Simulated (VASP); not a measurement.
**A VASP study of SnSe (PBE): structure first, properties next**

How well does PBE reproduce what experiment finds for SnSe? The cell is relaxed first, and properties follow on it. The steps: relaxing cell and atoms (PBE), second relaxation, single point with fields (PBE), band structure (PBE), total and projected DOS (PBE), vibrations at Γ (PBE), volume scan with PBE, fit for PBE, optical spectrum (PBE), core-level energies (PBE), bands along the symmetry lines (PBE + SOC) and band structure (HSE06). The start is a cell from a database of measured crystal structures.

Program: VASP 6.6.1. Level of theory: PBE; plane waves and PAW (Sn_d, Se), in the first sound run; inputs show where later runs differ. Results are calculated unless marked as measured.

The experiments to compare with:

“Direct observation of double valence-band extrema and anisotropic effective masses of the thermoelectric material SnSe” (2017, arxiv:1712.09198) quotes from earlier work for SnSe, orthorhombic Pnma layered (bulk crystal, 295 K): lattice constant a (a (layer stacking direction)) 11.501 Å [literature structure used as calculation input; not this paper's sample]; lattice constant b 4.153 Å [literature structure used as calculation input; not this paper's sample]; lattice constant c 4.445 Å [literature structure used as calculation input; not this paper's sample].

“Giant Room‐Temperature Power Factor in p‐Type Thermoelectric SnSe under High Pressure” (2022, pmc:9284162) reports for SnSe, orthorhombic Pnma layered, by near-infrared absorption spectroscopy (pristine undoped p-type crystal polished to about 20 um, 295 K): band gap (indirect optical gap from absorption edge) 0.83 eV [indirect gap from room-temperature absorption edge of a polished piece about 20 µm thick].

For SnSe, GeS-type orthorhombic (Phase I) (CVT-grown SnSe in DAC, Daphne 7373 medium, 300 K), “Topological Dirac line nodes and superconductivity coexist in SnSe at high pressure” (2016, arxiv:1608.06763) gives, by EOS fit to synchrotron XRD P-V data: bulk modulus (B0, third-order Birch-Murnaghan) 39.8 GPa [equation-of-state fit parameter, correlated with B' and V0; no uncertainty given].

The database entry behind the starting cell differs from later determinations by our own check (an axis about 0.9 % long against later determinations), so it need not match the best structure at ambient conditions.

**1. The structure**

Before any relaxation, the start is as follows. It takes space group Pnma (No. 62, orthorhombic). Conventional cell: a = 11.420 Å, b = 4.190 Å, c = 4.460 Å, α = 90.00°, β = 90.00°, γ = 90.00°. Nearest to Sn lie 5 Se at 2.69 to 3.32 Å. Nearest to Se lie 5 Sn at 2.69 to 3.32 Å. Farther neighbours and most contacts between anions are not listed.

**2. Relaxing cell and atoms (PBE)**

The start need not lie at this functional's minimum. ISIF = 3 frees volume, shape and positions, and EDIFFG sets the threshold on forces and stress at which the search stops. PBE, the usual starting point, adds the gradient of the density.

INCAR

```
SYSTEM = SnSe
PREC = Accurate
ENCUT = 400
EDIFF = 1E-06
NELM = 100
ISMEAR = 0
SIGMA = 0.05
LREAL = .FALSE.
ALGO = Normal
GGA = PE
NBANDS = 49
LORBIT = 11
LWAVE = .FALSE.
LCHARG = .FALSE.
KPAR = 4
IBRION = 2
NSW = 60
ISIF = 3
EDIFFG = -0.01
```

POSCAR

```
SnSe
1.0
   11.4200000000      0.0000000000      0.0000000000
    0.0000000000      4.1900000000      0.0000000000
    0.0000000000      0.0000000000      4.4600000000
Sn Se
4 4
Direct
    0.1230000000      0.2500000000      0.0910000000
    0.3770000000      0.7500000000      0.5910000000
    0.6230000000      0.2500000000      0.4090000000
    0.8770000000      0.7500000000      0.9090000000
    0.3570000000      0.2500000000      0.0160000000
    0.1430000000      0.7500000000      0.5160000000
    0.8570000000      0.2500000000      0.4840000000
    0.6430000000      0.7500000000      0.9840000000
```

KPOINTS

```
Automatic mesh
0
Gamma
3 6 6
0 0 0
```

PAW data sets: Sn_d and Se (PBE family, release 64).

The run is started by

```console
$ mpirun -np 4 vasp_std
```

The log of the run:

```text
[banner, memory and clock lines left out]
running    4 mpi-ranks, on    1 nodes
 distrk:  each k-point on    1 cores,    4 groups
 distr:  one band on    1 cores,    1 groups

 POSCAR found type information on POSCAR SnSe
 POSCAR found :  2 types and       8 ions
 LDA part: xc-table for (Slater+PW92), standard interpolation
 POSCAR, INCAR and KPOINTS ok, starting setup
 FFT: planning ... GRIDC
 FFT: planning ... GRID_SOFT
 FFT: planning ... GRID
 WAVECAR not read
 entering main loop
       N       E                     dE             d eps       ncg     rms          rms(c)
DAV:   1     0.793403645814E+03    0.79340E+03   -0.32125E+04  3306   0.180E+03
DAV:   2     0.983636017198E+02   -0.69504E+03   -0.67532E+03  3168   0.523E+02
DAV:   3    -0.254822190823E+02   -0.12385E+03   -0.11823E+03  3795   0.188E+02
DAV:   4    -0.332536651770E+02   -0.77714E+01   -0.76578E+01  3697   0.490E+01
DAV:   5    -0.335009408013E+02   -0.24728E+00   -0.24683E+00  3699   0.919E+00    0.656E+00
DAV:   6    -0.327802376044E+02    0.72070E+00   -0.13285E+00  4285   0.565E+00    0.412E+00
DAV:   7    -0.327733446971E+02    0.68929E-02   -0.58338E-01  4123   0.271E+00    0.151E+00
DAV:   8    -0.327698977490E+02    0.34469E-02   -0.63958E-02  4074   0.160E+00    0.341E-01
DAV:   9    -0.327701725478E+02   -0.27480E-03   -0.85118E-03  3973   0.596E-01    0.107E-01
DAV:  10    -0.327702477259E+02   -0.75178E-04   -0.80829E-04  3882   0.149E-01    0.585E-02
DAV:  11    -0.327703170492E+02   -0.69323E-04   -0.28253E-04  4193   0.923E-02    0.217E-02
DAV:  12    -0.327703012168E+02    0.15832E-04   -0.41099E-05  3941   0.348E-02    0.786E-03
DAV:  13    -0.327703017211E+02   -0.50434E-06   -0.78226E-06  3050   0.984E-03
   1 F= -.32770302E+02 E0= -.32770302E+02  d E =-.327703E+02
 curvature:   0.00 expect dE= 0.000E+00 dE for cont linesearch  0.000E+00
 trial: gam= 0.00000 g(F)=  0.348E-01 g(S)=  0.240E+00 ort = 0.000E+00 (trialstep = 0.100E+01)
 search vector abs. value=  0.275E+00
 bond charge predicted
       N       E                     dE             d eps       ncg     rms          rms(c)
DAV:   1    -0.350296079168E+02   -0.22593E+01   -0.64439E+01  4073   0.768E+01    0.849E+00
DAV:   2    -0.333361077173E+02    0.16935E+01   -0.48462E+00  3741   0.201E+01    0.377E+00
DAV:   3    -0.328720976446E+02    0.46401E+00   -0.16177E+00  4115   0.102E+01    0.858E-01
DAV:   4    -0.328519006160E+02    0.20197E-01   -0.82509E-02  3764   0.180E+00    0.400E-01
DAV:   5    -0.328471743753E+02    0.47262E-02   -0.10517E-02  4018   0.554E-01    0.167E-01
DAV:   6    -0.328469443170E+02    0.23006E-03   -0.21778E-03  3801   0.328E-01    0.770E-02
DAV:   7    -0.328468871150E+02    0.57202E-04   -0.25093E-04  4179   0.930E-02    0.228E-02
DAV:   8    -0.328468846207E+02    0.24943E-05   -0.56720E-05  4239   0.566E-02    0.816E-03
DAV:   9    -0.328468874340E+02   -0.28133E-05   -0.52889E-06  2921   0.121E-02    0.340E-03
DAV:  10    -0.328468875654E+02   -0.13137E-06   -0.94679E-07  1885   0.741E-03
   2 F= -.32846888E+02 E0= -.32846888E+02  d E =-.765858E-01
[... from here on, the cycles between the ionic steps are left out ...]
   3 F= -.32862234E+02 E0= -.32862234E+02  d E =-.919321E-01
   4 F= -.32866269E+02 E0= -.32866269E+02  d E =-.403505E-02
   5 F= -.32868314E+02 E0= -.32868314E+02  d E =-.608062E-02
   6 F= -.32871286E+02 E0= -.32871286E+02  d E =-.297107E-02
   7 F= -.32872940E+02 E0= -.32872940E+02  d E =-.462511E-02
   8 F= -.32873878E+02 E0= -.32873878E+02  d E =-.938883E-03
   9 F= -.32873902E+02 E0= -.32873902E+02  d E =-.962284E-03
  10 F= -.32874774E+02 E0= -.32874774E+02  d E =-.871931E-03
  11 F= -.32875019E+02 E0= -.32875019E+02  d E =-.111674E-02
  12 F= -.32875378E+02 E0= -.32875378E+02  d E =-.359057E-03
  13 F= -.32875454E+02 E0= -.32875454E+02  d E =-.435579E-03
  14 F= -.32875903E+02 E0= -.32875903E+02  d E =-.448953E-03
  15 F= -.32876856E+02 E0= -.32876856E+02  d E =-.140207E-02
  16 F= -.32876940E+02 E0= -.32876940E+02  d E =-.148556E-02
  17 F= -.32877205E+02 E0= -.32877205E+02  d E =-.175076E-02
  18 F= -.32877367E+02 E0= -.32877367E+02  d E =-.162066E-03
  19 F= -.32877761E+02 E0= -.32877761E+02  d E =-.556313E-03
  20 F= -.32878172E+02 E0= -.32878172E+02  d E =-.966834E-03
  21 F= -.32878206E+02 E0= -.32878206E+02  d E =-.100077E-02
  22 F= -.32878369E+02 E0= -.32878369E+02  d E =-.163298E-03
  23 F= -.32878584E+02 E0= -.32878584E+02  d E =-.378683E-03
  24 F= -.32878676E+02 E0= -.32878676E+02  d E =-.914194E-04
  25 F= -.32878803E+02 E0= -.32878803E+02  d E =-.218394E-03
  26 F= -.32878818E+02 E0= -.32878818E+02  d E =-.233725E-03
  27 F= -.32878900E+02 E0= -.32878900E+02  d E =-.815538E-04
  28 F= -.32878929E+02 E0= -.32878929E+02  d E =-.110846E-03
  29 F= -.32879007E+02 E0= -.32879007E+02  d E =-.780926E-04
  30 F= -.32879188E+02 E0= -.32879188E+02  d E =-.259162E-03
 curvature:  -7.00 expect dE=-0.549E-03 dE for cont linesearch -0.106E-03
 ZBRENT: increasing intervall
 opt :   4.2568  next Energy=   -32.879398 (dE=-0.469E-03)
 bond charge predicted
       N       E                     dE             d eps       ncg     rms          rms(c)
DAV:   1    -0.328775640590E+02    0.16240E-02   -0.50660E-01  3303   0.299E+00    0.189E-01
DAV:   2    -0.328794727210E+02   -0.19087E-02   -0.21193E-02  4127   0.822E-01    0.680E-02
DAV:   3    -0.328794479926E+02    0.24728E-04   -0.43926E-04  3695   0.116E-01    0.550E-02
DAV:   4    -0.328794111073E+02    0.36885E-04   -0.84053E-05  3940   0.612E-02    0.187E-02
DAV:   5    -0.328794118862E+02   -0.77884E-06   -0.34945E-05  3533   0.318E-02    0.650E-03
DAV:   6    -0.328794115925E+02    0.29371E-06   -0.15321E-06  2051   0.946E-03
  31 F= -.32879412E+02 E0= -.32879412E+02  d E =-.482648E-03
 curvature: -13.84 expect dE=-0.571E-03 dE for cont linesearch -0.404E-04
 trial: gam=-0.12623 g(F)=  0.234E-04 g(S)=  0.179E-04 ort = 0.499E-04 (trialstep = 0.119E+01)
 search vector abs. value=  0.423E-04
 reached required accuracy - stopping structural energy minimisation
```

It took 28 min on 4 MPI ranks of AMD EPYC 7R43, shared host; peak memory 1.4 GiB; 1.8 h of CPU time.

Lines that name or quote the potential files are left out of all logs, and their timing lines are given in words.

From OUTCAR (step 2):

```text
ion  position               nearest neighbor table
   1  0.123  0.250  0.091-   5 2.69   6 2.83   6 2.83   4 3.60   4 3.60
   2  0.377  0.750  0.591-   6 2.69   5 2.83   5 2.83   3 3.60   3 3.60
   3  0.623  0.250  0.409-   7 2.69   8 2.83   8 2.83   2 3.60   2 3.60
   4  0.877  0.750  0.909-   8 2.69   7 2.83   7 2.83   1 3.60   1 3.60
   5  0.357  0.250  0.016-   1 2.69   2 2.83   2 2.83
   6  0.143  0.750  0.516-   2 2.69   1 2.83   1 2.83
   7  0.857  0.250  0.484-   3 2.69   4 2.83   4 2.83
   8  0.643  0.750  0.984-   4 2.69   3 2.83   3 2.83

  LATTYP: Found a simple orthorhombic cell.
 ALAT       =     4.1900000000
 B/A-ratio  =     1.0644391408
 C/A-ratio  =     2.7255369928

 Subroutine GETGRP returns: Found  8 space group operations
 (whereof  2 operations were pure point group operations)

The static configuration has the point symmetry S_2 .
 The point group associated with its full space group is D_2h.

 Found     32 irreducible k-points:

   k-points           NKPTS =     32   k-points in BZ     NKDIM =     32   number of bands    NBANDS=     49

   dimension x,y,z NGX =    80 NGY =   28 NGZ =   30
   dimension x,y,z NGXF=   160 NGYF=   56 NGZF=   60

   ENCUT  =  400.0 eV  29.40 Ry    5.42 a.u.  18.62  6.83  7.27*2*pi/ulx,y,z

   NELECT =      80.0000    total number of electrons

 k-points in reciprocal lattice and weights: Automatic mesh
   0.00000000  0.00000000  0.00000000       0.009
   0.33333333  0.00000000  0.00000000       0.019
   0.00000000  0.16666667  0.00000000       0.019
   0.33333333  0.16666667  0.00000000       0.037
   0.00000000  0.33333333  0.00000000       0.019
   0.33333333  0.33333333  0.00000000       0.037
   0.00000000  0.50000000  0.00000000       0.009
   0.33333333  0.50000000  0.00000000       0.019
   0.00000000  0.00000000  0.16666667       0.019
[...]
0.00000000  0.50000000  0.50000000       0.009
   0.33333333  0.50000000  0.50000000       0.019

 average (electrostatic) potential at core
       1-102.0556       2-102.0556       3-102.0556       4-102.0556       5 -53.1452
       6 -53.1452       7 -53.1452       8 -53.1452

 E-fermi :   5.1338

 k-point     1 :       0.0000    0.0000    0.0000
  band No.  band energies     occupation
    ...
     36       3.0923      2.00000
     37       3.3577      2.00000
     38       3.7190      2.00000
     39       4.2034      2.00000
     40       4.3888      2.00000
     41       5.6436      0.00000
     42       7.6175      0.00000
     43       7.8071      0.00000
     44       7.8597      0.00000
     45       8.0658      0.00000
    ...

 k-point     2 :       0.3333    0.0000    0.0000
  band No.  band energies     occupation
    ...
     36       2.9755      2.00000
     37       3.0799      2.00000
     38       3.2450      2.00000
     39       4.2905      2.00000
     40       4.3819      2.00000
     41       6.6603      0.00000
     42       7.4831      0.00000
     43       7.5747      0.00000
     44       7.8198      0.00000
     45       8.3729      0.00000
    ...

 k-point     3 :       0.0000    0.1667    0.0000
  band No.  band energies     occupation
    ...
     36       3.1806      2.00000
     37       3.3300      2.00000
     38       4.1044      2.00000
     39       4.2138      2.00000
     40       4.2476      2.00000
     41       5.8214      0.00000
     42       6.8300      0.00000
     43       7.5709      0.00000
     44       7.9474      0.00000
     45       7.9941      0.00000
    ...

  Total       -0.0096707      0.0352933      0.0404038      0.0000000      0.0000000      0.0000000
  in kB       -0.0687159      0.2507797      0.2870928      0.0000000      0.0000000      0.0000000
  external PRESSURE =       0.1563855 kB  Pullay stress =       0.0000000 kB

  energy-cutoff  :      400.00
  volume of cell :      225.48
      direct lattice vectors                 reciprocal lattice vectors
    11.770557208  0.000000000  0.000000000     0.084957745  0.000000000  0.000000000
     0.000000000  4.208444149  0.000000000     0.000000000  0.237617505 -0.000000000
     0.000000000  0.000000000  4.551888586     0.000000000 -0.000000000  0.219689033

 POSITION                                       TOTAL-FORCE (eV/Angst)
 -----------------------------------------------------------------------------------
      1.42226      1.05211      0.52063         0.005809     -0.000000     -0.004530
      4.46302      3.15633      2.79657        -0.005809     -0.000000     -0.004530
      7.30754      1.05211      1.75531         0.005809      0.000000      0.004530
     10.34830      3.15633      4.03126        -0.005809      0.000000      0.004530
      4.17885      1.05211      0.10420        -0.002994      0.000000      0.007603
      1.70643      3.15633      2.38014         0.002994      0.000000      0.007603
     10.06413      1.05211      2.17174        -0.002994     -0.000000     -0.007603
      7.59170      3.15633      4.44769         0.002994     -0.000000     -0.007603
 -----------------------------------------------------------------------------------
    total drift:                                0.000000     -0.000000      0.000000

  FREE ENERGIE OF THE ION-ELECTRON SYSTEM (eV)
  ---------------------------------------------------
  free  energy   TOTEN  =       -32.8794115925 eV

  energy  without entropy=      -32.8794115925  energy(sigma->0) =      -32.87941159

 reached required accuracy - stopping structural energy minimisation

 total charge
# of ion       s       p       d       tot
------------------------------------------
    1        1.351   0.728   9.987  12.065
    2        1.351   0.728   9.987  12.065
    3        1.351   0.728   9.987  12.065
    4        1.351   0.728   9.987  12.065
    5        1.472   2.314   0.022   3.808
    6        1.472   2.314   0.022   3.808
    7        1.472   2.314   0.022   3.808
    8        1.472   2.314   0.022   3.808
--------------------------------------------------
tot         11.290  12.169  40.035  63.494

[... 3 further parts left out ...]
```

The gap is read on the k-mesh alone, so it is an upper bound where the band edges lie off the mesh. The bonds form layers, held to each other by dispersion, which PBE lacks, so the spacing between them is unreliable. The run keeps the 8 symmetry operations of its start, so it cannot find a distortion of lower symmetry.

Step by step (22 of 31):

| step | energy less that of the first step (eV) | largest force (eV/Å) | pressure (GPa) | volume (Å³) |
| --- | --- | --- | --- | --- |
| 1 | 0.0000 | 0.3270 | 2.40 | 213.41 |
| 2 | -0.0766 | 0.2172 | -0.93 | 225.94 |
| 4 | -0.0960 | 0.0751 | 0.05 | 222.10 |
| 5 | -0.0980 | 0.0702 | 0.18 | 222.09 |
| 7 | -0.1026 | 0.0275 | -0.10 | 224.90 |
| 8 | -0.1036 | 0.0231 | 0.08 | 224.68 |
| 10 | -0.1045 | 0.0198 | 0.03 | 225.23 |
| 11 | -0.1047 | 0.0164 | -0.01 | 225.74 |
| 12 | -0.1051 | 0.0243 | -0.02 | 225.88 |
| 14 | -0.1056 | 0.0261 | -0.01 | 225.83 |
| 15 | -0.1066 | 0.0181 | 0.06 | 225.42 |
| 17 | -0.1069 | 0.0228 | 0.16 | 225.01 |
| 18 | -0.1071 | 0.0212 | 0.13 | 225.07 |
| 20 | -0.1079 | 0.0168 | -0.01 | 225.61 |
| 21 | -0.1079 | 0.0226 | -0.05 | 225.74 |
| 22 | -0.1081 | 0.0195 | -0.03 | 225.69 |
| 24 | -0.1084 | 0.0110 | -0.01 | 225.60 |
| 25 | -0.1085 | 0.0108 | -0.02 | 225.72 |
| 27 | -0.1086 | 0.0150 | 0.00 | 225.61 |
| 28 | -0.1086 | 0.0184 | 0.04 | 225.45 |
| 30 | -0.1089 | 0.0137 | 0.03 | 225.46 |
| 31 | -0.1091 | 0.0082 | 0.02 | 225.48 |

| conventional cell, symmetrised | before | after | change |
| --- | --- | --- | --- |
| a (Å) | 11.420 | 11.771 | +3.1 % |
| b (Å) | 4.190 | 4.208 | +0.4 % |
| c (Å) | 4.460 | 4.552 | +2.1 % |
| volume (Å³/atom) | 26.68 | 28.19 | +5.7 % |

The atoms that moved most (Å, as changes of fractional coordinates times the final cell):

| atom | dx | dy | dz | length |
| --- | --- | --- | --- | --- |
| Sn2 | 0.026 | 0.000 | 0.106 | 0.109 |
| Sn1 | -0.026 | 0.000 | 0.106 | 0.109 |
| Sn4 | 0.026 | 0.000 | -0.106 | 0.109 |
| Sn3 | -0.026 | 0.000 | -0.106 | 0.109 |
| Se6 | 0.023 | 0.000 | 0.031 | 0.039 |
| Se7 | -0.023 | 0.000 | -0.031 | 0.039 |
| Se5 | -0.023 | 0.000 | 0.031 | 0.039 |
| Se8 | 0.023 | 0.000 | -0.031 | 0.039 |

Final coordinates:

```xyz
8
Lattice="11.7706 0.0000 0.0000 0.0000 4.2084 0.0000 0.0000 0.0000 4.5519" Properties=species:S:1:pos:R:3 pbc="T T T"
Sn    1.4223    1.0521    0.5206
Sn    4.4630    3.1563    2.7966
Sn    7.3075    1.0521    1.7553
Sn   10.3483    3.1563    4.0313
Se    4.1789    1.0521    0.1042
Se    1.7064    3.1563    2.3801
Se   10.0641    1.0521    2.1717
Se    7.5917    3.1563    4.4477
```

This step gave:

* electrons: 80
* bands: 49
* irreducible k-points: 32
* symmetry operations: 8
* free energy (TOTEN): -32.88 eV
* Fermi energy: 5.134 eV
* pressure: 0.01564 GPa
* metallic: no
* valence top at k: 0, 0, 0.3333
* conduction bottom at k: 0, 0.3333, 0
* least direct gap at k: 0, 0.3333, 0
* SCF cycles over all ionic steps: 205
* gap on the k-mesh: 0.6183 eV
* least direct gap on the k-mesh: 0.8462 eV

It ends with a largest force of 0.008 eV/Å and a pressure of 0.02 GPa. The volume lies +5.7 % from that of the database's start.

(Part 1 of 9 ends here.)

[Lines on the potential files, build, host, timing and source positions are cut from VASP's logs without a mark.]

[Logs are printed without paths, hosts, clocks, repeated set-up lines and the standing remarks that a program may print on its own settings, such as how far it seeks lower states.]

[Hosts, paths, dates, database ids (printed as entryN), source tags and the programs' standing remarks are cut or masked in the printed files.]

[A measured line is paired with the nearest computed mode of its activity, which favours agreement.]

[In band tables of VASP the shares of atoms and orbitals are scaled to a sum of 1 inside the atoms' spheres.]
